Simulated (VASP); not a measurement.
# VOs (Pm-3m) in VASP: further runs, part 2 of 2

VASP 6.6.1. The steps go on from the part before.

## (5) Single point, PBEsol, collinear spin, ferromagnetic start

The input, INCAR:

```
SYSTEM = VOs
ADDGRID = .FALSE.
ALGO = Normal
EDIFF = 1E-6
ENCUT = 450
GGA = PS
ISIF = 2
ISMEAR = 1
ISPIN = 2
LASPH = .TRUE.
LCHARG = .FALSE.
LMAXMIX = 4
LORBIT = 11
LREAL = .FALSE.
LWAVE = .FALSE.
MAGMOM = 1 2
NBANDS = 22
NELM = 100
PREC = Accurate
SIGMA = 0.15
```

The input, KPOINTS:

```
k-points
0
G
  5 5 5
  0 0 0
```

The input, POSCAR:

```
VOs
1.0
    3.0165735900      0.0000000000      0.0000000000
    0.0000000000      3.0165735900      0.0000000000
    0.0000000000      0.0000000000      3.0165735900
Os V
1 1
Direct
    0.5000000000      0.5000000000      0.5000000000
    0.0000000000      0.0000000000      0.0000000000
```

Potentials or basis: VASP PAW PBE potentials, release 64 (Os, V_sv).

Launch:

```sh
> cat potpaw_PBE.64/Os/POTCAR potpaw_PBE.64/V_sv/POTCAR > POTCAR
> mpirun -np 1 vasp_std > vasp.out
```

OUTCAR:

```text
SYSTEM = VOs
   EDIFF = 1E-6
   ENCUT = 450
   GGA = PS
   ISIF = 2
   ISMEAR = 1
   ISPIN = 2
   LASPH = .TRUE.
   LORBIT = 11
   LREAL = .FALSE.
   NELM = 100
   PREC = Accurate

 Found     10 irreducible k-points:

 Following reciprocal coordinates:
            Coordinates               Weight
  0.000000  0.000000  0.000000      1.000000
  0.200000  0.000000  0.000000      6.000000
  0.400000  0.000000  0.000000      6.000000
  0.200000  0.200000  0.000000     12.000000
  0.400000  0.200000  0.000000     24.000000
  0.400000  0.400000  0.000000     12.000000
   k-points           NKPTS =     10   k-points in BZ     NKDIM =     10   number of bands    NBANDS=     22
   number of dos      NEDOS =    301   number of ions     NIONS =      2
   total plane-waves  NPLWV =  13824
   dimension x,y,z NGX =    24 NGY =   24 NGZ =   24
   dimension x,y,z NGXF=    48 NGYF=   48 NGZF=   48
   ions per type =               1   1
   NGX,Y,Z   is equivalent  to a cutoff of  13.23, 13.23, 13.23 a.u.
   NGXF,Y,Z  is equivalent  to a cutoff of  26.45, 26.45, 26.45 a.u.
 SYSTEM =  VOs
   PREC   = accura    normal or accurate (medium, high low for compatibility)
   ISTART =      0    job   : 0-new  1-cont  2-samecut
   ICHARG =      2    charge: 1-file 2-atom 10-const
   ISPIN  =      2    spin polarized calculation?
   LNONCOLLINEAR =      F non collinear calculations
   LSORBIT =      F    spin-orbit coupling
   LASPH  =      T    aspherical Exc in radial PAW
   ENCUT  =  450.0 eV  33.07 Ry    5.75 a.u.   5.22  5.22  5.22*2*pi/ulx,y,z
   NELM   =    100;   NELMIN=  2; NELMDL= -5     # of ELM steps
   EDIFF  = 0.1E-05   stopping-criterion for ELM
   LREAL  =      F    real-space projection
   EDIFFG = 0.1E-04   stopping-criterion for IOM
   NSW    =      0    number of steps for IOM
   IBRION =     -1    ionic relax: 0-MD 1-quasi-New 2-CG
   NFREE  =      0    steps in history (QN), initial steepest desc. (CG)
   ISIF   =      2    stress and relaxation
   ISYM   =      2    0-nonsym 1-usesym 2-fastsym
   POTIM  = 0.5000    time-step for ionic-motion
   TEBEG  =    0.0;   TEEND  =   0.0 temperature during run
   PSTRESS=    0.0 pullay stress
   NELECT =      21.0000    total number of electrons
   NUPDOWN=      -1.0000    fix difference up-down
   EMIN   =  10.00;   EMAX   =-10.00  energy-range for DOS
   EFERMI =   0.00;   METHOD = LEGACY
   ISMEAR =     1;   SIGMA  =   0.15  broadening in eV -4-tet -1-fermi 0-gaus
   EFERMI_NEDOS =   21; number of points for ismear=-14 and -15
   IALGO  =     38    algorithm
   IMIX   =      4    mixing-type and parameters
[... 26 lines left out ...]
  ---------------------------------------------------
  free energy    TOTEN  =       -22.34841746 eV

  energy without entropy =      -22.34798494  energy(sigma->0) =      -22.34827329

 E-fermi :   9.9564     XC(G=0): -13.6440

 val. band max:        9.9000334585   @ k =   0.4000   0.2000   0.0000
 cond. band min:       9.9854543476   @ k =   0.2000   0.0000   0.0000
 fundamental gap:      0.0854208891
 Fermi energy:         9.9563677771

 spin component 1

 k-point     1 :       0.0000    0.0000    0.0000
  band No.  band energies     occupation
      1     -54.6777      1.00000
      2     -28.5510      1.00000
      3     -28.5510      1.00000
      4     -28.5510      1.00000
      5       0.4948      1.00000
      6       3.8617      1.00000
[... 139 lines left out ...]
     21      27.0403      0.00000
     22      29.1399      0.00000

 [... further k-points ...]

 spin component 2

 k-point     1 :       0.0000    0.0000    0.0000
  band No.  band energies     occupation
      1     -54.6740      1.00000
      2     -28.5474      1.00000
      3     -28.5474      1.00000
      4     -28.5474      1.00000
      5       0.4954      1.00000
      6       3.8621      1.00000
[... 139 lines left out ...]
     21      27.0414      0.00000
     22      29.1408      0.00000

 [... further k-points ...]
[... 5 lines left out ...]
  --------------------------------------------------------------------------------------
  -------------------------------------------------------------------------------------
  Total       -1.4219572     -1.4219572     -1.4219572     -0.0000000      0.0000000     -0.0000000
  in kB      -82.9956511    -82.9956511    -82.9956511     -0.0000000      0.0000000     -0.0000000
  external PRESSURE =     -82.9956511 kB  Pullay stress =       0.0000000 kB

 VOLUME and BASIS-vectors are now :
 -----------------------------------------------------------------------------
  energy-cutoff  :      450.00
  volume of cell :       27.45
      direct lattice vectors                 reciprocal lattice vectors
     3.016573590  0.000000000  0.000000000     0.331501941  0.000000000  0.000000000
     0.000000000  3.016573590  0.000000000     0.000000000  0.331501941  0.000000000
     0.000000000  0.000000000  3.016573590     0.000000000  0.000000000  0.331501941

 POSITION                                       TOTAL-FORCE (eV/Angst)
 -----------------------------------------------------------------------------------
      1.50829      1.50829      1.50829         0.000000      0.000000      0.000000
      0.00000      0.00000      0.00000         0.000000      0.000000      0.000000
 -----------------------------------------------------------------------------------
    total drift:                                0.000000      0.000000      0.000000

  FREE ENERGIE OF THE ION-ELECTRON SYSTEM (eV)
  ---------------------------------------------------
  free  energy   TOTEN  =       -22.3484174631 eV

  energy  without entropy=      -22.3479849355  energy(sigma->0) =      -22.34827329

 total charge

# of ion       s       p       d       tot
------------------------------------------
    1        0.687   0.680   6.013   7.380
    2        2.317   6.290   3.028  11.635
--------------------------------------------------
tot          3.003   6.970   9.041  19.014

 magnetization (x)

# of ion       s       p       d       tot
------------------------------------------
    1       -0.000   0.000  -0.001  -0.001
    2        0.000   0.000   0.003   0.003
--------------------------------------------------
tot         -0.000   0.000   0.002   0.002
```

stdout:

```text
POSCAR found type information on POSCAR OsV
 POSCAR found :  2 types and       2 ions
 scaLAPACK will be used
 -----------------------------------------------------------------------------
|                                                                             |
|                                                                             |
|     You enforced a specific xc type in the INCAR file but a different       |
|     I HOPE YOU KNOW WHAT YOU ARE DOING!                                     |
|                                                                             |
 -----------------------------------------------------------------------------

 LDA part: xc-table for (Slater+PW92), standard interpolation
 POSCAR, INCAR and KPOINTS ok, starting setup
 FFT: planning ... GRIDC
 FFT: planning ... GRID_SOFT
 FFT: planning ... GRID
 WAVECAR not read
 entering main loop
```

Wall time 26 s (1 thread of AMD EPYC, shared host); peak memory 0.12 GiB.

The run converged, but some of its settings lie outside the range that counts as converged, so its numbers aren't taken as properties of the crystal.

What came out:

| Item | Value |
| --- | --- |
| Free energy | -22.3484 eV |
| Pressure | -8.3 GPa |
| Band gap on the k mesh | none (metal or under the smearing width) |
| Net moment | 0.00 μB per cell |
| Valence electrons inside the program's atomic spheres | Os 7.38; V 11.63 |

Caveat: the k mesh is coarse (spacing up to 0.42 Å⁻¹), so the values aren't converged; the PAW data sets were made with another functional, which shifts forces and pressure a little.

## (6) Single point, PBEsol, collinear spin, ferromagnetic start

INCAR, as its differences from that of step 5:

```diff
@@ -4,3 +4,3 @@
 EDIFF = 1E-6
-ENCUT = 450
+ENCUT = 350
 GGA = PS
```

The input, KPOINTS:

```
k-points
0
G
  6 6 6
  0 0 0
```

POSCAR is that of step 5.

Potentials or basis: VASP PAW PBE potentials, release 64 (Os, V_sv).

Launch:

```sh
> cat potpaw_PBE.64/Os/POTCAR potpaw_PBE.64/V_sv/POTCAR > POTCAR
> mpirun -np 1 vasp_std > vasp.out
```

It took 23 s on 1 thread of AMD EPYC, shared host; peak memory 0.1 GiB.

The run converged, but some of its settings lie outside the range that counts as converged, so its numbers aren't taken as properties of the crystal.

Results:

| Item | Value |
| --- | --- |
| Free energy | -22.3253 eV |
| Pressure | -9.6 GPa |
| Band gap on the k mesh | none (metal or under the smearing width) |
| Net moment | 0.00 μB per cell |
| Valence electrons inside the program's atomic spheres | Os 7.38; V 11.64 |

Caveat: the PAW data sets were made with another functional, which shifts forces and pressure a little.
